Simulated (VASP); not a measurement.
# CeNi5 (P6/mmm) in VASP: relaxation of cell and atoms with BLYP+D3(BJ)

Aim: the relaxation of cell and atoms of CeNi5 with BLYP+D3(BJ).

All numbers are computed with VASP 6.6.1; they aren't measurements. Logs are shortened: lines on timing, memory, paths and dates and some standing lists are left out, and cuts for length are marked.

### Step 1. The cell of the first run

The structure is hexagonal, space group P6/mmm (No. 191). The conventional cell has a = 4.879 Å, b = 4.879 Å, c = 3.994 Å, α = 90.00°, β = 90.00°, γ = 120.00°. Within 3.7 Å of Ce (site symmetry 6/mmm) lie 18 Ni at 2.82 to 3.15 Å. Within 3.2 Å of Ni (site symmetry -6m2) lie 9 Ni at 2.44 to 2.82 Å and 3 Ce at 2.82 Å. Ni (site symmetry mmm) has 8 Ni at 2.44 Å and 4 Ce at 3.15 Å within 3.2 Å.

### Step 2. Relaxation of cell and atoms, BLYP+D3(BJ), collinear spin, ferromagnetic start

INCAR reads:

```
AGGAC    = 1.0          
AGGAX    = 1.0          
ALDAC    = 0.0          
ALDAX    = 1.0          
ALGO     = Normal         # electronic algorithm
EDIFF    = 1E-7           # SCF threshold, eV
EDIFFG   = -0.005         # ionic threshold
ENCUT    = 600            # plane-wave cutoff, eV
GGA      = B5             # functional
IBRION   = 2              # ionic algorithm
ISIF     = 3              # what is computed and relaxed
ISMEAR   = 0              # smearing method
ISPIN    = 2              # spin polarisation
IVDW     = 12             # dispersion correction
KPAR     = 4            
LASPH    = T              # aspherical terms in the spheres
LCHARG   = F              # write CHGCAR
LMAXMIX  = 6              # l up to which the mixer works
LORBIT   = 11             # projections on sites
LREAL    = F              # projectors in reciprocal space
LWAVE    = F              # write WAVECAR
MAGMOM   = 1 2 2 2 2 2    # initial moments
NELM     = 150            # most SCF steps
NSW      = 80             # ionic steps
PREC     = Accurate       # precision mode
SIGMA    = 0.1            # smearing width, eV
VDW_A1   = 0.4298       
VDW_A2   = 4.2359       
VDW_S6   = 1.0          
VDW_S8   = 2.6996
```

KPOINTS reads:

```
k-points
0
Gamma
  9 9 8
```

POSCAR reads:

```
CeNi5
1.0
    4.8790000000      0.0000000000      0.0000000000
   -2.4395000000      4.2253379451      0.0000000000
    0.0000000000      0.0000000000      3.9940000000
Ce Ni
1 5
Direct
    0.0000000000      0.0000000000      0.0000000000
    0.3333333333      0.6666666667      0.0000000000
    0.6666666667      0.3333333333      0.0000000000
    0.5000000000      0.0000000000      0.5000000000
    0.5000000000      0.5000000000      0.5000000000
    0.0000000000      0.5000000000      0.5000000000
```

Potentials or basis: VASP PAW PBE potentials, release 64 (Ce, Ni).

Launch:

```sh
cat potpaw_PBE.64/Ce/POTCAR potpaw_PBE.64/Ni/POTCAR > POTCAR
mpirun -np 4 vasp_std > vasp.out
```

OUTCAR:

```text
EDIFF = 1E-7
   EDIFFG = -0.005
   ENCUT = 600
   GGA = B5
   IBRION = 2
   ISIF = 3
   ISMEAR = 0
   ISPIN = 2
   IVDW = 12
   LASPH = T
   LORBIT = 11
   LREAL = F
   NELM = 150
   NSW = 80
   PREC = Accurate
 IVDW          = 12

 ion  position               nearest neighbor table
   1  0.000  0.000  0.000-   2 2.82   3 2.82   3 2.82   2 2.82   3 2.82   2 2.82
   2  0.333  0.667  0.000-   6 2.44   6 2.44   4 2.44   4 2.44   5 2.44   5 2.44   1 2.82   3 2.82
                             3 2.82   1 2.82   1 2.82   3 2.82
   3  0.667  0.333  0.000-   6 2.44   6 2.44   4 2.44   4 2.44   5 2.44   5 2.44   2 2.82   1 2.82
                             2 2.82   1 2.82   1 2.82   2 2.82
   4  0.500  0.000  0.500-   5 2.44   6 2.44   5 2.44   6 2.44   2 2.44   3 2.44   2 2.44   3 2.44

   5  0.500  0.500  0.500-   6 2.44   6 2.44   4 2.44   4 2.44   2 2.44   3 2.44   2 2.44   3 2.44

   6  0.000  0.500  0.500-   5 2.44   5 2.44   4 2.44   4 2.44   2 2.44   3 2.44   2 2.44   3 2.44

  LATTYP: Found a hexagonal cell.
 ALAT       =     4.8790000000
 C/A-ratio  =     0.8186103710

  Lattice vectors:

 A1 = (   4.8790000000,   0.0000000000,   0.0000000000)
 A2 = (  -2.4395000000,   4.2253379451,   0.0000000000)
 A3 = (   0.0000000000,   0.0000000000,   3.9940000000)

Analysis of symmetry for initial positions (statically):
=====================================================================
 Subroutine PRICEL returns:
 Original cell was already a primitive cell.

 Routine SETGRP: Setting up the symmetry group for a
 hexagonal supercell.

 Subroutine GETGRP returns: Found 24 space group operations
 (whereof 24 operations were pure point group operations)
 out of a pool of 24 trial point group operations.

The static configuration has the point symmetry D_6h.

Analysis of symmetry for dynamics (positions and initial velocities):
=====================================================================
 Subroutine PRICEL returns:
 Original cell was already a primitive cell.

 Routine SETGRP: Setting up the symmetry group for a
 hexagonal supercell.

 Subroutine GETGRP returns: Found 24 space group operations
 (whereof 24 operations were pure point group operations)
 out of a pool of 24 trial point group operations.

The dynamic configuration has the point symmetry D_6h.

Analysis of structural, dynamic, and magnetic symmetry:
=====================================================================
 Subroutine PRICEL returns:
 Original cell was already a primitive cell.

 Routine SETGRP: Setting up the symmetry group for a
 hexagonal supercell.

 Subroutine GETGRP returns: Found 24 space group operations
 (whereof 24 operations were pure point group operations)
 out of a pool of 24 trial point group operations.

The overall configuration has the point symmetry D_6h.

 Subroutine INISYM returns: Found 24 space group operations
 (whereof 24 operations are pure point group operations),
 and found     1 'primitive' translations

----------------------------------------------------------------------------------------

                                     Primitive cell

  volume of cell :      82.3380

  direct lattice vectors                    reciprocal lattice vectors
     4.879000000  0.000000000  0.000000000     0.204960033  0.118333730  0.000000000
    -2.439500000  4.225337945  0.000000000     0.000000000  0.236667460  0.000000000
     0.000000000  0.000000000  3.994000000     0.000000000  0.000000000  0.250375563

  length of vectors
     4.879000000  4.879000000  3.994000000     0.236667460  0.236667460  0.250375563

  position of ions in fractional coordinates (direct lattice)
     0.000000000  0.000000000  0.000000000
     0.333333333  0.666666667  0.000000000
[... 66 lines left out ...]
 [... further k-points ...]
   k-points           NKPTS =     60   k-points in BZ     NKDIM =     60   number of bands    NBANDS=     43
   number of dos      NEDOS =    301   number of ions     NIONS =      6
   total plane-waves  NPLWV =  51200
   dimension x,y,z NGX =    40 NGY =   40 NGZ =   32
   dimension x,y,z NGXF=    80 NGYF=   80 NGZF=   64
   ions per type =               1   5
   NGX,Y,Z   is equivalent  to a cutoff of  13.63, 13.63, 13.32 a.u.
   NGXF,Y,Z  is equivalent  to a cutoff of  27.26, 27.26, 26.64 a.u.
 SYSTEM =  unknown system
   PREC   = accura    normal or accurate (medium, high low for compatibility)
   ISTART =      0    job   : 0-new  1-cont  2-samecut
   ICHARG =      2    charge: 1-file 2-atom 10-const
   ISPIN  =      2    spin polarized calculation?
   LNONCOLLINEAR =      F non collinear calculations
   LSORBIT =      F    spin-orbit coupling
   LASPH  =      T    aspherical Exc in radial PAW
   ENCUT  =  600.0 eV  44.10 Ry    6.64 a.u.   9.74  9.74  7.98*2*pi/ulx,y,z
   NELM   =    150;   NELMIN=  2; NELMDL= -5     # of ELM steps
   EDIFF  = 0.1E-06   stopping-criterion for ELM
   LREAL  =      F    real-space projection
   EDIFFG = -.5E-02   stopping-criterion for IOM
   NSW    =     80    number of steps for IOM
   IBRION =      2    ionic relax: 0-MD 1-quasi-New 2-CG
   NFREE  =      1    steps in history (QN), initial steepest desc. (CG)
   ISIF   =      3    stress and relaxation
   ISYM   =      2    0-nonsym 1-usesym 2-fastsym
   POTIM  = 0.5000    time-step for ionic-motion
   TEBEG  =    0.0;   TEEND  =   0.0 temperature during run
   PSTRESS=    0.0 pullay stress
   NELECT =      62.0000    total number of electrons
   NUPDOWN=      -1.0000    fix difference up-down
   EMIN   =  10.00;   EMAX   =-10.00  energy-range for DOS
   EFERMI =   0.00;   METHOD = LEGACY
   ISMEAR =     0;   SIGMA  =   0.10  broadening in eV -4-tet -1-fermi 0-gaus
   EFERMI_NEDOS =   21; number of points for ismear=-14 and -15
   IALGO  =     38    algorithm
   IMIX   =      4    mixing-type and parameters
     AMIX     =   0.40;   BMIX     =  1.00
     AMIX_MAG =   1.60;   BMIX_MAG =  1.00
  volume/ion in A,a.u.               =      13.72        92.61
  Fermi-wavevector in a.u.,A,eV,Ry     =   1.489379  2.814519 30.181129  2.218250
  Thomas-Fermi vector in A             =   2.602295
   LORBIT       =     11    0 simple, 1 ext, 2 COOP (PROOUT), +10 PAW based schemes
   GGA     = B5    functional components
   LHFCALC =     F    Hartree Fock is set to
   AEXX    =    0.0000 exact exchange contribution
   IVDW    =    12    specifies the selected vdW correction
   LEPSILON=     F    determine dielectric tensor
   LRPA    =     F    only Hartree local field effects (RPA)
 conjugate gradient relaxation of ions
 spin polarized calculation
 Gauss-broadening in eV      SIGMA  =   0.10
  energy-cutoff  :      600.00
  volume of cell :       82.34
 maximum number of plane-waves:      2766
 NGX is ok and might be reduce to    40
   NGX = 19   NGY = 19   NGZ = 15

--------------------------------------- Ionic step        1  -------------------------------------------

 number of electron      61.9999982 magnetization      -0.1604729

 number of electron      61.9999982 magnetization       0.4223063

 Free energy of the ion-electron system (eV)
  ---------------------------------------------------
  ext. energy  EPLUGINS =         0.00000000
  ---------------------------------------------------
  free energy    TOTEN  =       -30.41379016 eV

  energy without entropy =      -30.32768590  energy(sigma->0) =      -30.37073803

------------------------ aborting loop EDIFF was not reached (unconverged)  ----------------------------

 Edisp (eV)   -6.45390

 E8    (eV) :    -4.8848

  FORCE on cell =-STRESS in cart. coord.  units (eV):
  Direction    XX          YY          ZZ          XY          YZ          ZX
  --------------------------------------------------------------------------------------
  -------------------------------------------------------------------------------------
  Total     -38.47500   -38.47500   -23.07378     0.00000     0.00000     0.00000
  in kB    -748.66731  -748.66731  -448.98206     0.00000     0.00000     0.00000
  external pressure =     -648.77 kB  Pullay stress =        0.00 kB
[... 115 lines left out ...]
  FREE ENERGIE OF THE ION-ELECTRON SYSTEM (eV)
  ---------------------------------------------------
  free  energy   TOTEN  =       -36.2454069674 eV

  energy  without entropy=      -36.2129222392  energy(sigma->0) =      -36.22916460

 E-fermi :  10.1399     XC(G=0): -12.1138

 val. band max:       10.1309711602   @ k =   0.2222   0.2222   0.5000
 cond. band min:      10.1432285870   @ k =   0.1111   0.0000   0.5000
 fundamental gap:      0.0122574268
 Fermi energy:        10.1399289007

 spin component 1

 k-point     1 :       0.0000    0.0000    0.0000
  band No.  band energies     occupation
      1     -24.0597      1.00000
      2      -7.0327      1.00000
      3      -7.0327      1.00000
      4      -6.7655      1.00000
      5       2.4206      1.00000
      6       5.7176      1.00000
[... 2201 lines left out ...]
     42      12.6343      0.00000
     43      13.6470      0.00000

 [... further k-points ...]

[... ionic steps 4 to 11 ...]

--------------------------------------- Ionic step       12  -------------------------------------------

 number of electron      61.9999969 magnetization       0.6591850

------------------------ aborting loop because EDIFF is reached ----------------------------------------
[... 83 lines left out ...]
--------------------------------------- Ionic step       14  -------------------------------------------

 number of electron      61.9999970 magnetization       0.6619502

 Free energy of the ion-electron system (eV)
  ---------------------------------------------------
  ext. energy  EPLUGINS =         0.00000000
  ---------------------------------------------------
  free energy    TOTEN  =       -29.91770696 eV

  energy without entropy =      -29.88795367  energy(sigma->0) =      -29.90283032

 E-fermi :   9.9397     XC(G=0): -12.0299

 val. band max:        9.9387120505   @ k =   0.2222   0.2222   0.5000
 cond. band min:       9.9434857020   @ k =   0.1111   0.0000   0.5000
 fundamental gap:      0.0047736515
 Fermi energy:         9.9396689910

 spin component 1

 k-point     1 :       0.0000    0.0000    0.0000
  band No.  band energies     occupation
      1     -24.2771      1.00000
      2      -7.2333      1.00000
      3      -7.2333      1.00000
      4      -6.9826      1.00000
      5       2.2893      1.00000
      6       5.5923      1.00000
[... 2240 lines left out ...]
  FREE ENERGIE OF THE ION-ELECTRON SYSTEM (eV)
  ---------------------------------------------------
  free  energy   TOTEN  =       -36.5647813836 eV

  energy  without entropy=      -36.5350280885  energy(sigma->0) =      -36.54990474

 reached required accuracy - stopping structural energy minimisation

 total charge

# of ion       s       p       d       f       tot
--------------------------------------------------
    1        2.081   5.690   0.992   1.027   9.789
    2        0.564   0.457   8.435   0.000   9.456
    3        0.564   0.457   8.435   0.000   9.456
    4        0.553   0.481   8.398   0.000   9.431
    5        0.553   0.481   8.398   0.000   9.431
    6        0.553   0.481   8.398   0.000   9.431
--------------------------------------------------
tot          4.869   8.046  43.054   1.027  56.995

 magnetization (x)

# of ion       s       p       d       f       tot
--------------------------------------------------
    1       -0.000  -0.003  -0.030  -0.148  -0.181
    2       -0.002  -0.008   0.154   0.000   0.143
    3       -0.002  -0.008   0.154   0.000   0.143
    4       -0.001  -0.007   0.210   0.000   0.202
    5       -0.001  -0.007   0.210   0.000   0.202
    6       -0.001  -0.007   0.210   0.000   0.202
--------------------------------------------------
tot         -0.008  -0.040   0.908  -0.148   0.713
```

Run time: 60 min. Hardware: 4 MPI ranks of AMD EPYC 9R14 (Zen 4), shared host; peak memory 0.58 GiB.

What came out:

| Quantity | Value |
| --- | --- |
| Free energy | -36.5648 eV |
| Relaxed volume | 13.34 Å³/atom |
| Relaxed cell | a = 4.833 Å, b = 4.833 Å, c = 3.956 Å, α = 90.00°, β = 90.00°, γ = 120.00° |
| Space group after relaxing (to 0.1 Å) | P6/mmm (No. 191) |
| Pressure after relaxing | 0.0 GPa |
| Net moment | 0.66 μB per cell |
| Site moments | Ce -0.18; Ni +0.14, +0.20 (each value once) μB |
| Valence electrons inside the program's atomic spheres | Ce 9.79; Ni 9.46, 9.43 (each value once) |
| Dispersion energy per atom | -1.108 eV |

Final structure:
```yaml
crystal:
  lattice:
    - [4.83252, 0.00000, 0.00000]
    - [-2.41626, 4.18509, 0.00000]
    - [0.00000, 0.00000, 3.95634]
  atoms:
    - { symbol: Ce, position: [0.00000, 0.00000, 0.00000] }
    - { symbol: Ni, position: [0.33333, 0.66667, 0.00000] }
    - { symbol: Ni, position: [0.66667, 0.33333, 0.00000] }
    - { symbol: Ni, position: [0.50000, 0.00000, 0.50000] }
    - { symbol: Ni, position: [0.50000, 0.50000, 0.50000] }
    - { symbol: Ni, position: [0.00000, 0.50000, 0.50000] }
```

Levels at points of the mesh, in eV from the Fermi level:
Spin up:
```tsv
k point	band 28	band 29	band 30	band 31	band 32	band 33	band 34	band 35
(0.00, 0.00, 0.00)	-0.20	-0.13	-0.13	-0.01	0.19	0.29	0.29	0.61
(0.00, 0.00, 0.50)	-0.74	-0.24	-0.24	-0.09	-0.09	-0.01	0.48	0.66
```
Spin down:
| k point | band 29 | band 30 | band 31 | band 32 | band 33 | band 34 |
| --- | --- | --- | --- | --- | --- | --- |
| (0.00, 0.00, 0.00) | 0.12 | 0.14 | 0.14 | 0.18 | 0.18 | 0.29 |
| (0.00, 0.00, 0.50) | -0.25 | -0.25 | 0.15 | 0.15 | 0.29 | 0.41 |

Caveat: the magnetic or orbital state may not be the lowest; the PAW data sets were made with another functional, which shifts forces and pressure a little; spin-orbit coupling is left out, which moves the levels of the heavy elements; semilocal functionals describe open f shells poorly, which spoils levels, moments and volumes. The state reached can hang on the start; a lower one may exist.
